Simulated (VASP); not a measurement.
# CoPdO2: structure and properties in VASP, part 2 of 5

What structure and properties does AM05 + U give CoPdO2, and how near are they to the measured ones? The start is a computed cell from the Materials Project.

VASP 6.6.1, plane waves and PAW; the level of theory is named at each step.

So far. Step 2 (Magnetic order: ferromagnetic): The run ends ferromagnetic with a largest moment of 2.12 μB, and the mesh shows no gap.

## (4) Magnetic order: antiferromagnetic, q = (1/2, 1/2, 1/2)

Level of this step: AM05, DFT+U (Co d 4 eV), spin-polarised from an antiferromagnetic start; plane waves and PAW (Co, Pd, O) (VASP).

Next, a pattern with opposite moments, which needs a doubled cell; q is given in the reciprocal vectors of the primitive cell.

INCAR reads:

```
SYSTEM = CoPdO2
PREC = Accurate
ENCUT = 520
EDIFF = 1E-06
NELM = 100
ISMEAR = 0
SIGMA = 0.05
LREAL = .FALSE.
ALGO = Normal
GGA = AM
NBANDS = 43
ISPIN = 2
MAGMOM = 2 -2 0 0 0 0 0 0
LDAU = .TRUE.
LDAUTYPE = 2
LDAUL = 2 -1 -1
LDAUU = 4 0 0
LDAUJ = 0 0 0
LDAUPRINT = 1
LASPH = .TRUE.
LMAXMIX = 4
LORBIT = 11
LWAVE = .FALSE.
LCHARG = .FALSE.
KPAR = 8
ISIF = 2
```

POSCAR reads:

```
CoPdO2
1.0
    2.8633798148      1.6531731068     11.9155431526
    0.0000000000      1.6531731068     11.9155431526
    1.4316899074     -0.8265865534     11.9155431526
Co Pd O
2 2 4
Direct
    0.7500000000      0.5000000000      0.5000000000
    0.2500000000      0.5000000000      0.5000000000
    0.0000000000      0.0000000000      0.0000000000
    0.5000000000      0.0000000000      0.0000000000
    0.5562380000      0.8875240000      0.8875240000
    0.0562380000      0.8875240000      0.8875240000
    0.9437620000      0.1124760000      0.1124760000
    0.4437620000      0.1124760000      0.1124760000
```

KPOINTS reads:

```
Automatic mesh
0
Gamma
9 9 9
0 0 0
```

PAW data sets: Co, Pd and O (PBE family, release 64).

The run is started by

```sh
mpirun -np 8 vasp_std
```

The program printed:

```text
[... set-up lines as in an earlier step ...]
 entering main loop
       N       E                     dE             d eps       ncg     rms          rms(c)
DAV:   1     0.637615209144E+03    0.63762E+03   -0.29287E+04 14620   0.163E+03
DAV:   2     0.201525637215E+02   -0.61746E+03   -0.55847E+03 15846   0.415E+02
DAV:   3    -0.530742988867E+02   -0.73227E+02   -0.69212E+02 15880   0.159E+02
DAV:   4    -0.554268395801E+02   -0.23525E+01   -0.23303E+01 16957   0.302E+01
DAV:   5    -0.554830407731E+02   -0.56201E-01   -0.56153E-01 17710   0.464E+00    0.482E+01
DAV:   6    -0.692540825224E+02   -0.13771E+02   -0.16246E+02 18654   0.193E+02    0.932E+01
DAV:   7    -0.485672655011E+02    0.20687E+02   -0.55899E+01 19645   0.897E+01    0.311E+01
```

The job ended after 17 min (8 MPI ranks of Intel Xeon Platinum 8488C (Sapphire Rapids), shared host).

The run was cut off at its time limit.

More ranks or a longer limit would be the way on.

## (5) Magnetic order: antiferromagnetic, q = (1/2, 1/2, 0)

Next, a pattern with opposite moments, which needs a doubled cell; q is given in the reciprocal vectors of the primitive cell.

INCAR is that of step 4.

POSCAR reads:

```
CoPdO2
1.0
    2.8633798148      1.6531731068     11.9155431526
    0.0000000000      1.6531731068     11.9155431526
    0.0000000000     -1.6531731068      5.9577715763
Co Pd O
2 2 4
Direct
    0.0000000000      0.5000000000      0.5000000000
    0.5000000000      0.5000000000      0.5000000000
    0.0000000000      0.0000000000      0.0000000000
    0.5000000000      0.0000000000      0.0000000000
    0.0000000000      0.8875240000      0.8875240000
    0.5000000000      0.8875240000      0.8875240000
    0.0000000000      0.1124760000      0.1124760000
    0.5000000000      0.1124760000      0.1124760000
```

KPOINTS is that of step 4.

The run is started by

```sh
mpirun -np 8 vasp_std
```

The program printed:

```text
[... set-up lines as in an earlier step ...]
 entering main loop
       N       E                     dE             d eps       ncg     rms          rms(c)
DAV:   1     0.636670124307E+03    0.63667E+03   -0.29301E+04 35260   0.163E+03
DAV:   2     0.198294493169E+02   -0.61684E+03   -0.55857E+03 38122   0.416E+02
DAV:   3    -0.531971142431E+02   -0.73027E+02   -0.69050E+02 38359   0.159E+02
DAV:   4    -0.555411917926E+02   -0.23441E+01   -0.23240E+01 41513   0.302E+01
DAV:   5    -0.555973504087E+02   -0.56159E-01   -0.56116E-01 42939   0.464E+00    0.487E+01
DAV:   6    -0.720432694540E+02   -0.16446E+02   -0.17772E+02 47888   0.203E+02    0.980E+01
DAV:   7    -0.479434626240E+02    0.24100E+02   -0.72638E+01 46752   0.107E+02    0.263E+01
DAV:   8    -0.484509486083E+02   -0.50749E+00   -0.23802E+01 53711   0.592E+01
```

Wall time 17 min (8 MPI ranks).

The run was cut off at its time limit.

More ranks or a longer limit would be the way on.

## (6) Full relaxation (AM05 + U)

This step: AM05, DFT+U (Co d 4 eV), spin-polarised from a ferromagnetic start (one magnetic atom a cell); plane waves and PAW (Co, Pd, O) (VASP 6.6.1).

System of this step: CoPdO2. Symmetry: R-3m, No. 166, trigonal system. The conventional cell has a = 2.863 Å, b = 2.863 Å, c = 17.873 Å, α = 90.00°, β = 90.00°, γ = 120.00°. Nearest to Co lie 6 O at 1.92 Å. Nearest to Pd lie 2 O at 2.01 Å. Nearest to O lie 3 Co at 1.92 Å and 1 Pd at 2.01 Å. Farther neighbours and most contacts between anions are not listed.

The start need not lie at this functional's minimum. ISIF = 3 frees volume, shape and positions, and EDIFFG sets the threshold on forces and stress at which the search stops.

INCAR, as its differences from that of step 5:

```diff
@@ -10,5 +10,5 @@
 GGA = AM
-NBANDS = 43
+NBANDS = 25
 ISPIN = 2
-MAGMOM = 2 -2 0 0 0 0 0 0
+MAGMOM = 2 0 0 0
 LDAU = .TRUE.
@@ -25,2 +25,5 @@
 KPAR = 8
-ISIF = 2
+IBRION = 2
+NSW = 60
+ISIF = 3
+EDIFFG = -0.01
```

POSCAR reads:

```
CoPdO2
1.0
    1.4316899074      0.8265865534      5.9577715763
   -1.4316899074      0.8265865534      5.9577715763
    0.0000000000     -1.6531731068      5.9577715763
Co Pd O
1 1 2
Direct
    0.5000000000      0.5000000000      0.5000000000
    0.0000000000      0.0000000000      0.0000000000
    0.8875240000      0.8875240000      0.8875240000
    0.1124760000      0.1124760000      0.1124760000
```

KPOINTS reads:

```
Automatic mesh
0
Gamma
11 11 11
0 0 0
```

The run is started by

```sh
mpirun -np 8 vasp_std
```

The program printed:

```text
[banner, memory and clock lines left out]
running    8 mpi-ranks, on    1 nodes
 distrk:  each k-point on    1 cores,    8 groups
 distr:  one band on    1 cores,    1 groups

 POSCAR found type information on POSCAR CoPdO
 POSCAR found :  3 types and       4 ions
 [... a notice as in an earlier step ...]

 [... a notice as in an earlier step ...]

 LDA part: xc-table for (Slater+PW92), standard interpolation
 POSCAR, INCAR and KPOINTS ok, starting setup
 FFT: planning ... GRIDC
 FFT: planning ... GRID_SOFT
 FFT: planning ... GRID
 WAVECAR not read
 entering main loop
       N       E                     dE             d eps       ncg     rms          rms(c)
DAV:   1     0.244593978347E+03    0.24459E+03   -0.14735E+04 14632   0.136E+03
DAV:   2    -0.850505331858E+01   -0.25310E+03   -0.22727E+03 15563   0.330E+02
DAV:   3    -0.274839629053E+02   -0.18979E+02   -0.18384E+02 17426   0.102E+02
DAV:   4    -0.277602930268E+02   -0.27633E+00   -0.27593E+00 17212   0.125E+01
DAV:   5    -0.277662175449E+02   -0.59245E-02   -0.59240E-02 18319   0.181E+00    0.340E+01
DAV:   6    -0.350036710596E+02   -0.72375E+01   -0.13141E+02 17869   0.148E+02    0.650E+01
DAV:   7    -0.237585045752E+02    0.11245E+02   -0.28938E+01 19103   0.846E+01    0.166E+01
DAV:   8    -0.241004765706E+02   -0.34197E+00   -0.10002E+01 20366   0.397E+01    0.168E+01
DAV:   9    -0.233124966059E+02    0.78798E+00   -0.83964E+00 21415   0.251E+01    0.829E+00
DAV:  10    -0.235201585314E+02   -0.20766E+00   -0.50529E-01 20248   0.115E+01    0.393E+00
DAV:  11    -0.235711207218E+02   -0.50962E-01   -0.23324E-01 18407   0.471E+00    0.216E+00
DAV:  12    -0.236318949943E+02   -0.60774E-01   -0.40882E-02 20115   0.362E+00    0.162E+00
DAV:  13    -0.236402692971E+02   -0.83743E-02   -0.21517E-02 20728   0.283E+00    0.734E-01
DAV:  14    -0.236437047693E+02   -0.34355E-02   -0.96792E-03 21469   0.147E+00    0.386E-01
DAV:  15    -0.236456701852E+02   -0.19654E-02   -0.31388E-03 22069   0.956E-01    0.215E-01
DAV:  16    -0.236462791843E+02   -0.60900E-03   -0.11226E-03 22628   0.522E-01    0.156E-01
DAV:  17    -0.236464346997E+02   -0.15552E-03   -0.16840E-04 20702   0.136E-01    0.818E-02
DAV:  18    -0.236464867239E+02   -0.52024E-04   -0.40217E-05 19512   0.107E-01    0.302E-02
DAV:  19    -0.236464962881E+02   -0.95642E-05   -0.88125E-06 18573   0.459E-02    0.117E-02
DAV:  20    -0.236464984266E+02   -0.21384E-05   -0.28879E-06 14424   0.295E-02    0.801E-03
DAV:  21    -0.236464985823E+02   -0.15577E-06   -0.11594E-06  9800   0.127E-02
   1 F= -.23646499E+02 E0= -.23645742E+02  d E =-.236465E+02  mag=     1.9918
 curvature:   0.00 expect dE= 0.000E+00 dE for cont linesearch  0.000E+00
 trial: gam= 0.00000 g(F)=  0.112E+00 g(S)=  0.824E-01 ort = 0.000E+00 (trialstep = 0.100E+01)
 search vector abs. value=  0.194E+00
 bond charge predicted
       N       E                     dE             d eps       ncg     rms          rms(c)
DAV:   1    -0.239419379664E+02   -0.29544E+00   -0.42354E+01 14608   0.453E+01    0.587E+00
DAV:   2    -0.237658987427E+02    0.17604E+00   -0.12761E+00 16674   0.938E+00    0.250E+00
DAV:   3    -0.237413699180E+02    0.24529E-01   -0.19506E-01 18963   0.831E+00    0.279E+00
DAV:   4    -0.237149155821E+02    0.26454E-01   -0.62295E-02 20094   0.577E+00    0.106E+00
DAV:   5    -0.237116663020E+02    0.32493E-02   -0.10708E-02 21135   0.138E+00    0.561E-01
DAV:   6    -0.237110936303E+02    0.57267E-03   -0.51931E-03 17006   0.961E-01    0.216E-01
DAV:   7    -0.237110563263E+02    0.37304E-04   -0.46219E-04 17995   0.191E-01    0.805E-02
DAV:   8    -0.237110468288E+02    0.94975E-05   -0.10871E-04 18687   0.300E-01    0.534E-02
DAV:   9    -0.237110507954E+02   -0.39666E-05   -0.46145E-05 19056   0.122E-01    0.104E-02
DAV:  10    -0.237110517697E+02   -0.97428E-06   -0.42114E-06 16574   0.186E-02
   2 F= -.23711052E+02 E0= -.23710311E+02  d E =-.645532E-01  mag=     1.9916
[... from here on, the cycles between the ionic steps are left out ...]
   3 F= -.23719691E+02 E0= -.23718997E+02  d E =-.731929E-01  mag=     1.9917
   4 F= -.23719680E+02 E0= -.23718986E+02  d E =-.731817E-01  mag=     1.9917
   5 F= -.23719839E+02 E0= -.23719121E+02  d E =-.159180E-03  mag=     1.9917
   6 F= -.23720142E+02 E0= -.23719435E+02  d E =-.461458E-03  mag=     1.9917
   7 F= -.23720140E+02 E0= -.23719434E+02  d E =-.459829E-03  mag=     1.9917
   8 F= -.23720142E+02 E0= -.23719436E+02  d E =-.461889E-03  mag=     1.9917
   9 F= -.23720142E+02 E0= -.23719435E+02  d E =-.462004E-03  mag=     1.9917
  10 F= -.23720186E+02 E0= -.23719478E+02  d E =-.439779E-04  mag=     1.9917
 trial-energy change:   -0.000044  1 .order   -0.000044   -0.000053   -0.000035
 step:   2.4885(harm=  2.4885)  dis= 0.00135  next Energy=   -23.720218 (dE=-0.762E-04)
 bond charge predicted
       N       E                     dE             d eps       ncg     rms          rms(c)
DAV:   1    -0.237207212053E+02   -0.53454E-03   -0.21757E-02 14946   0.112E+00    0.156E-01
DAV:   2    -0.237203035970E+02    0.41761E-03   -0.10118E-03 17570   0.361E-01    0.979E-02
DAV:   3    -0.237202598305E+02    0.43766E-04   -0.37331E-04 18069   0.495E-01    0.108E-01
DAV:   4    -0.237202108886E+02    0.48942E-04   -0.71937E-05 20249   0.216E-01    0.297E-02
DAV:   5    -0.237202047207E+02    0.61679E-05   -0.14714E-05 19381   0.412E-02    0.155E-02
DAV:   6    -0.237202032256E+02    0.14951E-05   -0.66442E-06 16298   0.248E-02    0.539E-03
DAV:   7    -0.237202032094E+02    0.16187E-07   -0.51408E-07  7529   0.965E-03
  11 F= -.23720203E+02 E0= -.23719492E+02  d E =-.609228E-04  mag=     1.9917
 curvature:  -1.22 expect dE=-0.216E-04 dE for cont linesearch -0.162E-05
 trial: gam= 0.00000 g(F)=  0.727E-05 g(S)=  0.104E-04 ort =-0.893E-05 (trialstep = 0.119E+01)
 search vector abs. value=  0.176E-04
 reached required accuracy - stopping structural energy minimisation
```

It took 21 min on 8 MPI ranks; peak memory 5 GiB.

OUTCAR, selected parts (step 6):

```text
The static configuration has the point symmetry D_3d.

 Found    146 irreducible k-points:

   k-points           NKPTS =    146   k-points in BZ     NKDIM =    146   number of bands    NBANDS=     25

   NELECT =      31.0000    total number of electrons

atom =   1  type =  1  l = 2

 onsite density matrix

spin component  1

  0.9374 -0.0000 -0.0000  0.0359  0.0000
 -0.0000  0.9305 -0.0000  0.0000  0.0359
 -0.0000 -0.0000  0.9771  0.0000 -0.0000
  0.0359  0.0000  0.0000  0.9305  0.0000
  0.0000  0.0359 -0.0000  0.0000  0.9374

spin component  2

  0.6276 -0.0000 -0.0000  0.3411  0.0000
 -0.0000  0.6119 -0.0000 -0.0000  0.3411
 -0.0000 -0.0000  0.0546  0.0000 -0.0000
  0.3411 -0.0000  0.0000  0.6119  0.0000
  0.0000  0.3411 -0.0000  0.0000  0.6276

 occupancies and eigenvectors

  o =  0.0546  v =  0.0000  0.0000  0.0000  0.0000  0.0000  0.0000 -0.0000  1.0000 -0.0000  0.0000      0.0000  0.0000  0.0000  0.0000  0.0000  0.0000  0.0000  0.0000  0.0000  0.0000
  o =  0.2785  v =  0.0000  0.0000  0.0000  0.0000  0.0000  0.0000  0.7152  0.0000 -0.0000 -0.6989      0.0000  0.0000  0.0000  0.0000  0.0000  0.0000  0.0000  0.0000  0.0000  0.0000
  o =  0.2785  v =  0.0000  0.0000  0.0000  0.0000  0.0000  0.6989 -0.0000 -0.0000 -0.7152  0.0000      0.0000  0.0000  0.0000  0.0000  0.0000  0.0000  0.0000  0.0000  0.0000  0.0000
  o =  0.8979  v =  0.0000 -0.7401  0.0000 -0.0000  0.6724  0.0000  0.0000  0.0000  0.0000  0.0000      0.0000  0.0000  0.0000  0.0000  0.0000  0.0000  0.0000  0.0000  0.0000  0.0000
  o =  0.8979  v =  0.6724  0.0000  0.0000 -0.7401 -0.0000  0.0000  0.0000  0.0000  0.0000  0.0000      0.0000  0.0000  0.0000  0.0000  0.0000  0.0000  0.0000  0.0000  0.0000  0.0000
  o =  0.9610  v =  0.0000  0.0000  0.0000  0.0000  0.0000  0.0000 -0.6989  0.0000  0.0000 -0.7152      0.0000  0.0000  0.0000  0.0000  0.0000  0.0000  0.0000  0.0000  0.0000  0.0000
  o =  0.9610  v =  0.0000  0.0000  0.0000  0.0000  0.0000 -0.7152 -0.0000  0.0000 -0.6989 -0.0000      0.0000  0.0000  0.0000  0.0000  0.0000  0.0000  0.0000  0.0000  0.0000  0.0000
  o =  0.9700  v =  0.0000  0.6724  0.0000 -0.0000  0.7401  0.0000  0.0000  0.0000  0.0000  0.0000      0.0000  0.0000  0.0000  0.0000  0.0000  0.0000  0.0000  0.0000  0.0000  0.0000
  o =  0.9700  v = -0.7401  0.0000  0.0000 -0.6724 -0.0000  0.0000  0.0000  0.0000  0.0000  0.0000      0.0000  0.0000  0.0000  0.0000  0.0000  0.0000  0.0000  0.0000  0.0000  0.0000
  o =  0.9771  v =  0.0000  0.0000 -1.0000 -0.0000  0.0000  0.0000  0.0000  0.0000  0.0000  0.0000      0.0000  0.0000  0.0000  0.0000  0.0000  0.0000  0.0000  0.0000  0.0000  0.0000

 E-fermi :   6.9386

 spin component 1
 k-point     1 :       0.0000    0.0000    0.0000
  band No.  band energies     occupation
    ...
     12       4.5907      1.00000
     13       4.7783      1.00000
     14       4.7783      1.00000
     15       5.0290      1.00000
     16       5.0290      1.00000
     17       8.0094      0.00000
     18       8.0094      0.00000
     19      10.2901      0.00000
     20      13.3080      0.00000
     21      16.0004      0.00000
    ...

 k-point     2 :       0.0909    0.0000   -0.0000
  band No.  band energies     occupation
    ...
     12       4.6254      1.00000
     13       4.6471      1.00000
     14       4.7327      1.00000
     15       4.8557      1.00000
     16       5.2376      1.00000
     17       7.8063      0.00000
     18       7.9213      0.00000
     19      10.4604      0.00000
     20      13.7033      0.00000
     21      16.1878      0.00000
    ...

 k-point     3 :       0.1818    0.0000   -0.0000
  band No.  band energies     occupation
    ...
     12       4.4234      1.00000
     13       4.5061      1.00000
     14       4.7053      1.00000
     15       5.0888      1.00000
     16       5.5651      1.00000
     17       7.3450      0.00000
     18       7.6914      0.00000
     19      10.8019      0.00000
     20      14.6652      0.00000
     21      16.6958      0.00000
    ...

 k-point     4 :       0.2727   -0.0000    0.0000
  band No.  band energies     occupation
    ...
     13       4.8828      1.00000
     14       5.2891      1.00000
     15       5.6001      1.00000
     16       5.8448      1.00000
     17       6.8783      0.95614
     18       7.4100      0.00000
     19      11.0368      0.00000
     20      15.7826      0.00000
     21      17.1748      0.00000
     22      19.8692      0.00000
    ...

  Total        0.0095219      0.0095219     -0.0260239     -0.0000000     -0.0000000     -0.0000000
  in kB        0.3537895      0.3537895     -0.9669253     -0.0000000     -0.0000000     -0.0000000
  external PRESSURE =      -0.0864488 kB  Pullay stress =       0.0000000 kB

  energy-cutoff  :      520.00
  volume of cell :       43.12
      direct lattice vectors                 reciprocal lattice vectors
     1.452012873  0.838320023  5.904170749     0.344349564  0.198810314  0.056457265
    -1.452012873  0.838320023  5.904170749    -0.344349564  0.198810314  0.056457265
    -0.000000000 -1.676640046  5.904170749     0.000000000 -0.397620627  0.056457265

 POSITION                                       TOTAL-FORCE (eV/Angst)
 -----------------------------------------------------------------------------------
     -0.00000      0.00000      8.85626        -0.000000      0.000000     -0.000000
      0.00000     -0.00000      0.00000         0.000000     -0.000000     -0.000000
     -0.00000      0.00000     15.76125        -0.000000     -0.000000      0.008683
     -0.00000      0.00000      1.95126         0.000000      0.000000     -0.008683
 -----------------------------------------------------------------------------------
    total drift:                                0.000000     -0.000000      0.000000

  FREE ENERGIE OF THE ION-ELECTRON SYSTEM (eV)
  ---------------------------------------------------
  free  energy   TOTEN  =       -23.7202032094 eV

  energy  without entropy=      -23.7187805246  energy(sigma->0) =      -23.71949187

 reached required accuracy - stopping structural energy minimisation

 total charge
# of ion       s       p       d       tot
------------------------------------------
    1        0.403   0.590   7.213   8.206
    2        0.472   0.503   8.426   9.401
    3        1.564   3.427   0.000   4.991
    4        1.564   3.427   0.000   4.991
--------------------------------------------------
tot          4.002   7.946  15.640  27.588

 magnetization (x)
# of ion       s       p       d       tot
------------------------------------------
    1        0.013   0.016   2.178   2.207
    2        0.009   0.012  -0.105  -0.084
    3        0.013  -0.080   0.000  -0.067
    4        0.013  -0.080   0.000  -0.067
--------------------------------------------------
tot          0.048  -0.133   2.074   1.989

[... 5 parts as in an earlier step ...]

[... 10 further parts left out ...]
```

CONTCAR:

```
CoPdO2
   1.00000000000000
     1.4520128731440818    0.8383200231416543    5.9041707491605697
    -1.4520128731440818    0.8383200231416543    5.9041707491605697
    -0.0000000000000000   -1.6766400462833086    5.9041707491605697
  Co              Pd              O
     1     1     2
Direct
     0.5000000000000000    0.5000000000000000    0.5000000000000000
     0.0000000000000000    0.0000000000000000    0.0000000000000000
     0.8898373175920943    0.8898373175920943    0.8898373175920943
     0.1101626824079057    0.1101626824079057    0.1101626824079057
```

The cell holds one magnetic atom, so no antiferromagnetic order fits into it. The run keeps the 12 symmetry operations of its start, so it cannot find a distortion of lower symmetry.

Relaxation path:

| step | energy less that of the first step (eV) | largest force (eV/Å) | pressure (GPa) | volume (Å³) |
| --- | --- | --- | --- | --- |
| 1 | 0.0000 | 1.0762 | 2.40 | 42.30 |
| 2 | -0.0646 | 0.3723 | 0.68 | 43.26 |
| 3 | -0.0732 | 0.0268 | 0.76 | 43.02 |
| 4 | -0.0732 | 0.0013 | 0.63 | 43.03 |
| 5 | -0.0733 | 0.0209 | -0.71 | 43.31 |
| 6 | -0.0736 | 0.0123 | -0.17 | 43.19 |
| 7 | -0.0736 | 0.0129 | 0.01 | 43.17 |
| 8 | -0.0736 | 0.0111 | -0.03 | 43.18 |
| 9 | -0.0736 | 0.0118 | -0.05 | 43.18 |
| 10 | -0.0737 | 0.0111 | -0.05 | 43.16 |
| 11 | -0.0737 | 0.0087 | -0.01 | 43.12 |

| conventional cell, symmetrised | before | after | change |
| --- | --- | --- | --- |
| a (Å) | 2.863 | 2.904 | +1.4 % |
| b (Å) | 2.863 | 2.904 | +1.4 % |
| c (Å) | 17.873 | 17.713 | -0.9 % |
| volume (Å³/atom) | 10.58 | 10.78 | +1.9 % |

The atoms that moved most (Å, as changes of fractional coordinates times the final cell):

| atom | dx | dy | dz | length |
| --- | --- | --- | --- | --- |
| O3 | 0.000 | 0.000 | 0.041 | 0.041 |
| O4 | 0.000 | 0.000 | -0.041 | 0.041 |

Final coordinates:

```cif
data_structure
_symmetry_space_group_name_H-M 'P 1'
_symmetry_Int_Tables_number 1
_cell_length_a 6.1376
_cell_length_b 6.1376
_cell_length_c 6.1376
_cell_angle_alpha 27.369
_cell_angle_beta 27.369
_cell_angle_gamma 27.369
_cell_volume 43.12
loop_
_atom_site_label
_atom_site_type_symbol
_atom_site_fract_x
_atom_site_fract_y
_atom_site_fract_z
_atom_site_occupancy
Co1 Co 0.50000 0.50000 0.50000 1
Pd2 Pd 0.00000 0.00000 0.00000 1
O3 O 0.88984 0.88984 0.88984 1
O4 O 0.11016 0.11016 0.11016 1
```

Numbers from this step:

```yaml
irreducible_k_points: 146
free_energy_toten: -23.72 eV
energy_at_zero_smearing: -23.72 eV
fermi_energy: 6.939 eV
pressure: -0.008645 GPa
moment_of_the_cell_from_the_last_line_of_the_log: 1.992 μB
scf_cycles_over_all_ionic_steps: 82
```

Spin moment in the PAW sphere by atom:

| atom | spin moment in the PAW sphere (μB) |
| --- | --- |
| Co1 | 2.21 |
| Pd2 | -0.08 |
| O3 | -0.07 |
| O4 | -0.07 |

It ends with a largest force of 0.009 eV/Å and a pressure of -0.01 GPa.

(Part 2 of 5 ends here.)

[Lines on the potential files, build, host, timing and source positions are cut from VASP's logs without a mark.]

[Logs are printed without paths, hosts, clocks, repeated set-up lines and the standing remarks that a program may print on its own settings, such as how far it seeks lower states.]

[Hosts, paths, dates, database ids (printed as entryN), source tags and the programs' standing remarks are cut or masked in the printed files.]

[A measured line is paired with the nearest computed mode of its activity, which favours agreement.]

[In band tables of VASP the shares of atoms and orbitals are scaled to a sum of 1 inside the atoms' spheres.]
